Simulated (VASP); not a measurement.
# NaNiO2 (R-3m) in VASP: single point with PBEsol

Aim: the single point of NaNiO2 with PBEsol.

Everything below comes from runs of VASP 6.6.1. Logs are shortened: lines on timing, memory, paths and dates and some standing lists are left out, and cuts for length are marked.

### Step 1. The cell of the first run

Symmetry: R-3m, No. 166, trigonal system. The conventional cell has a = 2.945 Å, b = 2.945 Å, c = 15.519 Å, α = 90.00°, β = 90.00°, γ = 120.00°. Na (site symmetry -3m) has 6 O at 2.33 Å and 6 Na at 2.95 Å and 6 Ni at 3.10 Å within 3.1 Å. Within 2.6 Å of Ni (site symmetry -3m) lie 6 O at 1.97 Å. O (site symmetry 3m) has 3 Ni at 1.97 Å and 3 Na at 2.33 Å and 3 O at 2.62 Å within 2.7 Å.

### Step 2. Single point, PBEsol, collinear spin, antiferromagnetic start

File INCAR:

```
PREC     = Accurate       # precision mode
ENCUT    = 520            # plane-wave cutoff, eV
EDIFF    = 1E-7           # SCF threshold, eV
ISMEAR   = 0              # smearing method
SIGMA    = 0.1            # smearing width, eV
LREAL    = False          # projectors in reciprocal space
LASPH    = True           # aspherical terms in the spheres
NELM     = 150            # most SCF steps
ALGO     = Normal         # electronic algorithm
ISIF     = 2              # what is computed and relaxed
LWAVE    = False          # write WAVECAR
LCHARG   = False          # write CHGCAR
ISPIN    = 2              # spin polarisation
MAGMOM   = 0 0 3 -3 0 0 0 0 # initial moments
LORBIT   = 11             # projections on sites
LMAXMIX  = 4              # l up to which the mixer works
GGA      = PS             # functional
NBANDS   = 43             # bands
```

File KPOINTS:

```
Automatic mesh
0
Gamma
  4 6 4
```

File POSCAR:

```
NaNiO2
1.0
   -4.4177757530     -2.5506040200      0.0000000000
    1.4725919180     -2.5506040200      0.0000000000
    1.4725919180      0.8502013400      5.1728483880
Na Ni O
2 2 4
Direct
    0.5000000000      0.0000000000      1.5000000000
    1.0000000000      0.5000000000      1.5000000000
    0.0000000000      0.0000000000      0.0000000000
    0.5000000000      0.5000000000      0.0000000000
    0.2689656700      0.0000000000      0.8068970100
    0.7310343300      0.0000000000      2.1931029900
    0.7689656700      0.5000000000      0.8068970100
    1.2310343300      0.5000000000      2.1931029900
```

Potentials or basis: VASP PAW PBE potentials, release 64 (Na_pv, Ni, O).

Command:

```
$ cat potpaw_PBE.64/Na_pv/POTCAR potpaw_PBE.64/Ni/POTCAR potpaw_PBE.64/O/POTCAR > POTCAR
$ mpirun -np 1 vasp_std > vasp.out
```

OUTCAR:

```text
PREC = Accurate
   ENCUT = 520
   EDIFF = 1E-7
   ISMEAR = 0
   LREAL = False
   LASPH = True
   NELM = 150
   ISIF = 2
   ISPIN = 2
   LORBIT = 11
   GGA = PS

 ion  position               nearest neighbor table
   1  0.500  0.000  0.500-   7 2.33   8 2.33   7 2.33   8 2.33   5 2.33   6 2.33
   2  0.000  0.500  0.500-   5 2.33   6 2.33   5 2.33   6 2.33   7 2.33   8 2.33
   3  0.000  0.000  0.000-   8 1.97   7 1.97   5 1.97   6 1.97   7 1.97   8 1.97   4 2.95   4 2.95
                             4 2.95   4 2.95
   4  0.500  0.500  0.000-   6 1.97   5 1.97   8 1.97   7 1.97   5 1.97   6 1.97   3 2.95   3 2.95
                             3 2.95   3 2.95
   5  0.269  0.000  0.807-   4 1.97   3 1.97   4 1.97   2 2.33   2 2.33   1 2.33
   6  0.731  0.000  0.193-   4 1.97   3 1.97   4 1.97   2 2.33   2 2.33   1 2.33
   7  0.769  0.500  0.807-   3 1.97   4 1.97   3 1.97   1 2.33   1 2.33   2 2.33
   8  0.231  0.500  0.193-   3 1.97   4 1.97   3 1.97   1 2.33   1 2.33   2 2.33

  LATTYP: Found a simple monoclinic cell.
 ALAT       =     5.1012080403
 B/A-ratio  =     0.5773502692
 C/A-ratio  =     1.0674249109
 COS(beta)  =    -0.3122780160

  Lattice vectors:

 A1 = (  -4.4177757530,  -2.5506040200,   0.0000000000)
 A2 = (   1.4725919180,  -2.5506040200,   0.0000000000)
 A3 = (   1.4725919180,   0.8502013400,   5.1728483880)

Analysis of symmetry for initial positions (statically):
=====================================================================
 Subroutine PRICEL returns following result:

  LATTYP: Found a trigonal (rhomboedric) cell.
 ALAT       =     5.4451565378
 COS(alpha) =     0.8537236611
[... 12 lines left out ...]
 Subroutine GETGRP returns: Found  4 space group operations
 (whereof  4 operations were pure point group operations)
 out of a pool of  4 trial point group operations.

The static configuration has the point symmetry C_2h.

Analysis of symmetry for dynamics (positions and initial velocities):
=====================================================================
 Subroutine PRICEL returns following result:

  LATTYP: Found a trigonal (rhomboedric) cell.
 ALAT       =     5.4451565378
 COS(alpha) =     0.8537236611
[... 12 lines left out ...]
 Subroutine GETGRP returns: Found  4 space group operations
 (whereof  4 operations were pure point group operations)
 out of a pool of  4 trial point group operations.

The dynamic configuration has the point symmetry C_2h.

Analysis of structural, dynamic, and magnetic symmetry:
=====================================================================
 Subroutine PRICEL returns following result:

  LATTYP: Found a trigonal (rhomboedric) cell.
 ALAT       =     5.4451565378
[... 168 lines left out ...]
  free energy    TOTEN  =       -45.02749427 eV

  energy without entropy =      -44.99130061  energy(sigma->0) =      -45.00939744

 E-fermi :   5.1732     XC(G=0): -11.6103

 val. band max:        5.1625377964   @ k =   0.5000   0.5000  -0.0000
 cond. band min:       5.1826958449   @ k =   0.0000   0.3333   0.5000
 fundamental gap:      0.0201580485
 Fermi energy:         5.1731608302

 spin component 1

 k-point     1 :       0.0000    0.0000    0.0000
  band No.  band energies     occupation
      1     -17.8113      1.00000
      2     -17.6678      1.00000
      3     -17.5388      1.00000
      4     -17.5260      1.00000
      5     -17.4796      1.00000
      6     -17.4765      1.00000
[... 1045 lines left out ...]
     40      17.4019      0.00000
     41      17.6261      0.00000

 [... further k-points ...]

 spin component 2

 k-point     1 :       0.0000    0.0000    0.0000
  band No.  band energies     occupation
      1     -17.8113      1.00000
      2     -17.6678      1.00000
      3     -17.5388      1.00000
      4     -17.5260      1.00000
      5     -17.4796      1.00000
      6     -17.4765      1.00000
[... 1045 lines left out ...]
     40      17.4019      0.00000
     41      17.6261      0.00000

 [... further k-points ...]

 [bands above 41 left out]

------------------------ aborting loop because EDIFF is reached ----------------------------------------

  FORCE on cell =-STRESS in cart. coord.  units (eV):
  Direction    XX          YY          ZZ          XY          YZ          ZX
  --------------------------------------------------------------------------------------
  -------------------------------------------------------------------------------------
  Total       -0.7079509     -0.1270828     -0.3468507     -0.5030465     -0.1459340     -0.2527741
  in kB      -14.5948125     -2.6198851     -7.1505256    -10.3705913     -3.0085132     -5.2110820
  external PRESSURE =      -8.1217411 kB  Pullay stress =       0.0000000 kB

 VOLUME and BASIS-vectors are now :
 -----------------------------------------------------------------------------
  energy-cutoff  :      520.00
  volume of cell :       77.72
      direct lattice vectors                 reciprocal lattice vectors
    -4.417775753 -2.550604020  0.000000000    -0.169768689 -0.098015999  0.064439030
     1.472591918 -2.550604020  0.000000000     0.169768689 -0.294047996 -0.000000000
     1.472591918  0.850201340  5.172848388     0.000000000  0.000000000  0.193317091

 POSITION                                       TOTAL-FORCE (eV/Angst)
 -----------------------------------------------------------------------------------
     -1.47259     -0.85020      2.58642        -0.000000     -0.000000      0.000000
      1.47259     -0.85020      2.58642        -0.000000      0.000000      0.000000
      0.00000      0.00000      0.00000        -0.000000      0.000000      0.000000
     -1.47259     -2.55060      0.00000        -0.000000     -0.000000     -0.000000
      0.00000      0.00000      4.17396         0.058217      0.033612      0.219856
     -2.94518     -1.70040      0.99889        -0.058217     -0.033612     -0.219856
     -1.47259     -2.55060      4.17396         0.058217      0.033612      0.219856
      0.00000     -1.70040      0.99889        -0.058217     -0.033612     -0.219856
 -----------------------------------------------------------------------------------
    total drift:                                0.000000     -0.000000     -0.000000

  FREE ENERGIE OF THE ION-ELECTRON SYSTEM (eV)
  ---------------------------------------------------
  free  energy   TOTEN  =       -45.0274942744 eV

  energy  without entropy=      -44.9913006149  energy(sigma->0) =      -45.00939744

 total charge

# of ion       s       p       d       tot
------------------------------------------
    1        0.074   6.013   0.000   6.086
    2        0.074   6.013   0.000   6.086
    3        0.427   0.605   8.203   9.235
    4        0.427   0.605   8.203   9.235
    5        1.562   3.388   0.000   4.950
    6        1.562   3.388   0.000   4.950
    7        1.562   3.388   0.000   4.950
    8        1.562   3.388   0.000   4.950
--------------------------------------------------
tot          7.250  26.786  16.405  50.442

 magnetization (x)

# of ion       s       p       d       tot
------------------------------------------
    1        0.006   0.003   0.000   0.009
    2       -0.006  -0.003   0.000  -0.009
    3       -0.000  -0.002   0.742   0.740
    4        0.000   0.002  -0.742  -0.740
    5       -0.005  -0.046   0.000  -0.051
    6       -0.005  -0.046   0.000  -0.051
    7        0.005   0.046   0.000   0.051
    8        0.005   0.046   0.000   0.051
--------------------------------------------------
tot          0.000   0.000   0.000   0.000
```

Wall time 4.3 min (1 thread of AMD EPYC 7R13 (Zen 3), shared host); peak memory 0.31 GiB.

What came out:

* Free energy: -45.0275 eV
* Pressure: -0.8 GPa
* Largest force: 0.230 eV/Å
* Band gap on the k mesh: zero (filled and empty bands overlap)
* Net moment: 0.00 μB per cell
* Site moments: Na +0.01, -0.01; Ni +0.74, -0.74; O -0.05, +0.05 (each value once) μB
* Valence electrons inside the program's atomic spheres: Na 6.09; Ni 9.23; O 4.95

Forces in eV/Å, atoms in the order of the input:
```
Na   0.000  0.000  0.000
Na   0.000  0.000  0.000
Ni   0.000  0.000  0.000
Ni   0.000  0.000  0.000
O    0.058  0.034  0.220
O   -0.058 -0.034 -0.220
O    0.058  0.034  0.220
O   -0.058 -0.034 -0.220
```

Levels at points of the mesh, in eV from the Fermi level:
Spin up:
| k point | band 25 | band 26 | band 27 | band 28 | band 29 | band 30 | band 31 | band 32 | band 33 | band 34 |
| --- | --- | --- | --- | --- | --- | --- | --- | --- | --- | --- |
| (0.00, 0.00, 0.00) | -2.10 | -1.80 | -1.52 | -1.24 | 0.23 | 0.51 | 1.11 | 1.28 | 3.46 | 7.05 |
| (0.50, 0.00, 0.00) | -1.65 | -1.48 | -1.31 | -1.06 | -0.25 | 0.34 | 0.58 | 1.19 | 5.55 | 5.56 |
| (0.00, 0.50, 0.00) | -1.58 | -1.42 | -1.40 | -1.01 | -0.25 | -0.05 | 0.55 | 0.93 | 7.80 | 7.82 |
| (0.50, 0.50, 0.00) | -2.02 | -1.81 | -1.42 | -1.39 | -0.01 | 0.25 | 0.98 | 1.07 | 8.41 | 8.45 |
| (0.00, 0.00, 0.50) | -2.05 | -1.80 | -1.47 | -1.13 | 0.12 | 0.52 | 1.12 | 1.30 | 5.44 | 6.13 |
| (0.50, 0.00, 0.50) | -1.64 | -1.30 | -1.27 | -0.90 | -0.69 | 0.20 | 0.32 | 1.18 | 6.25 | 6.33 |
| (0.00, 0.50, 0.50) | -1.62 | -1.48 | -1.42 | -1.08 | -0.21 | -0.04 | 0.74 | 0.79 | 7.61 | 7.67 |
| (0.50, 0.50, 0.50) | -2.03 | -1.80 | -1.46 | -1.40 | 0.13 | 0.34 | 1.06 | 1.09 | 7.03 | 7.08 |
Spin down:
| k point | band 25 | band 26 | band 27 | band 28 | band 29 | band 30 | band 31 | band 32 | band 33 | band 34 |
| --- | --- | --- | --- | --- | --- | --- | --- | --- | --- | --- |
| (0.00, 0.00, 0.00) | -2.10 | -1.80 | -1.52 | -1.24 | 0.23 | 0.51 | 1.11 | 1.28 | 3.46 | 7.05 |
| (0.50, 0.00, 0.00) | -1.65 | -1.48 | -1.31 | -1.06 | -0.25 | 0.34 | 0.58 | 1.19 | 5.55 | 5.56 |
| (0.00, 0.50, 0.00) | -1.58 | -1.42 | -1.40 | -1.01 | -0.25 | -0.05 | 0.55 | 0.93 | 7.80 | 7.82 |
| (0.50, 0.50, 0.00) | -2.02 | -1.81 | -1.42 | -1.39 | -0.01 | 0.25 | 0.98 | 1.07 | 8.41 | 8.45 |
| (0.00, 0.00, 0.50) | -2.05 | -1.80 | -1.47 | -1.13 | 0.12 | 0.52 | 1.12 | 1.30 | 5.44 | 6.13 |
| (0.50, 0.00, 0.50) | -1.64 | -1.30 | -1.27 | -0.90 | -0.69 | 0.20 | 0.32 | 1.18 | 6.25 | 6.33 |
| (0.00, 0.50, 0.50) | -1.62 | -1.48 | -1.42 | -1.08 | -0.21 | -0.04 | 0.74 | 0.79 | 7.61 | 7.67 |
| (0.50, 0.50, 0.50) | -2.03 | -1.80 | -1.46 | -1.40 | 0.13 | 0.34 | 1.06 | 1.09 | 7.03 | 7.08 |

Caveat: the PAW data sets were made with another functional, which shifts forces and pressure a little; semilocal functionals often make such compounds metallic where correlation or magnetic order opens a gap, which also shifts bond lengths.

The gap in the log of VASP goes by the Fermi energy; the results here count the filled bands.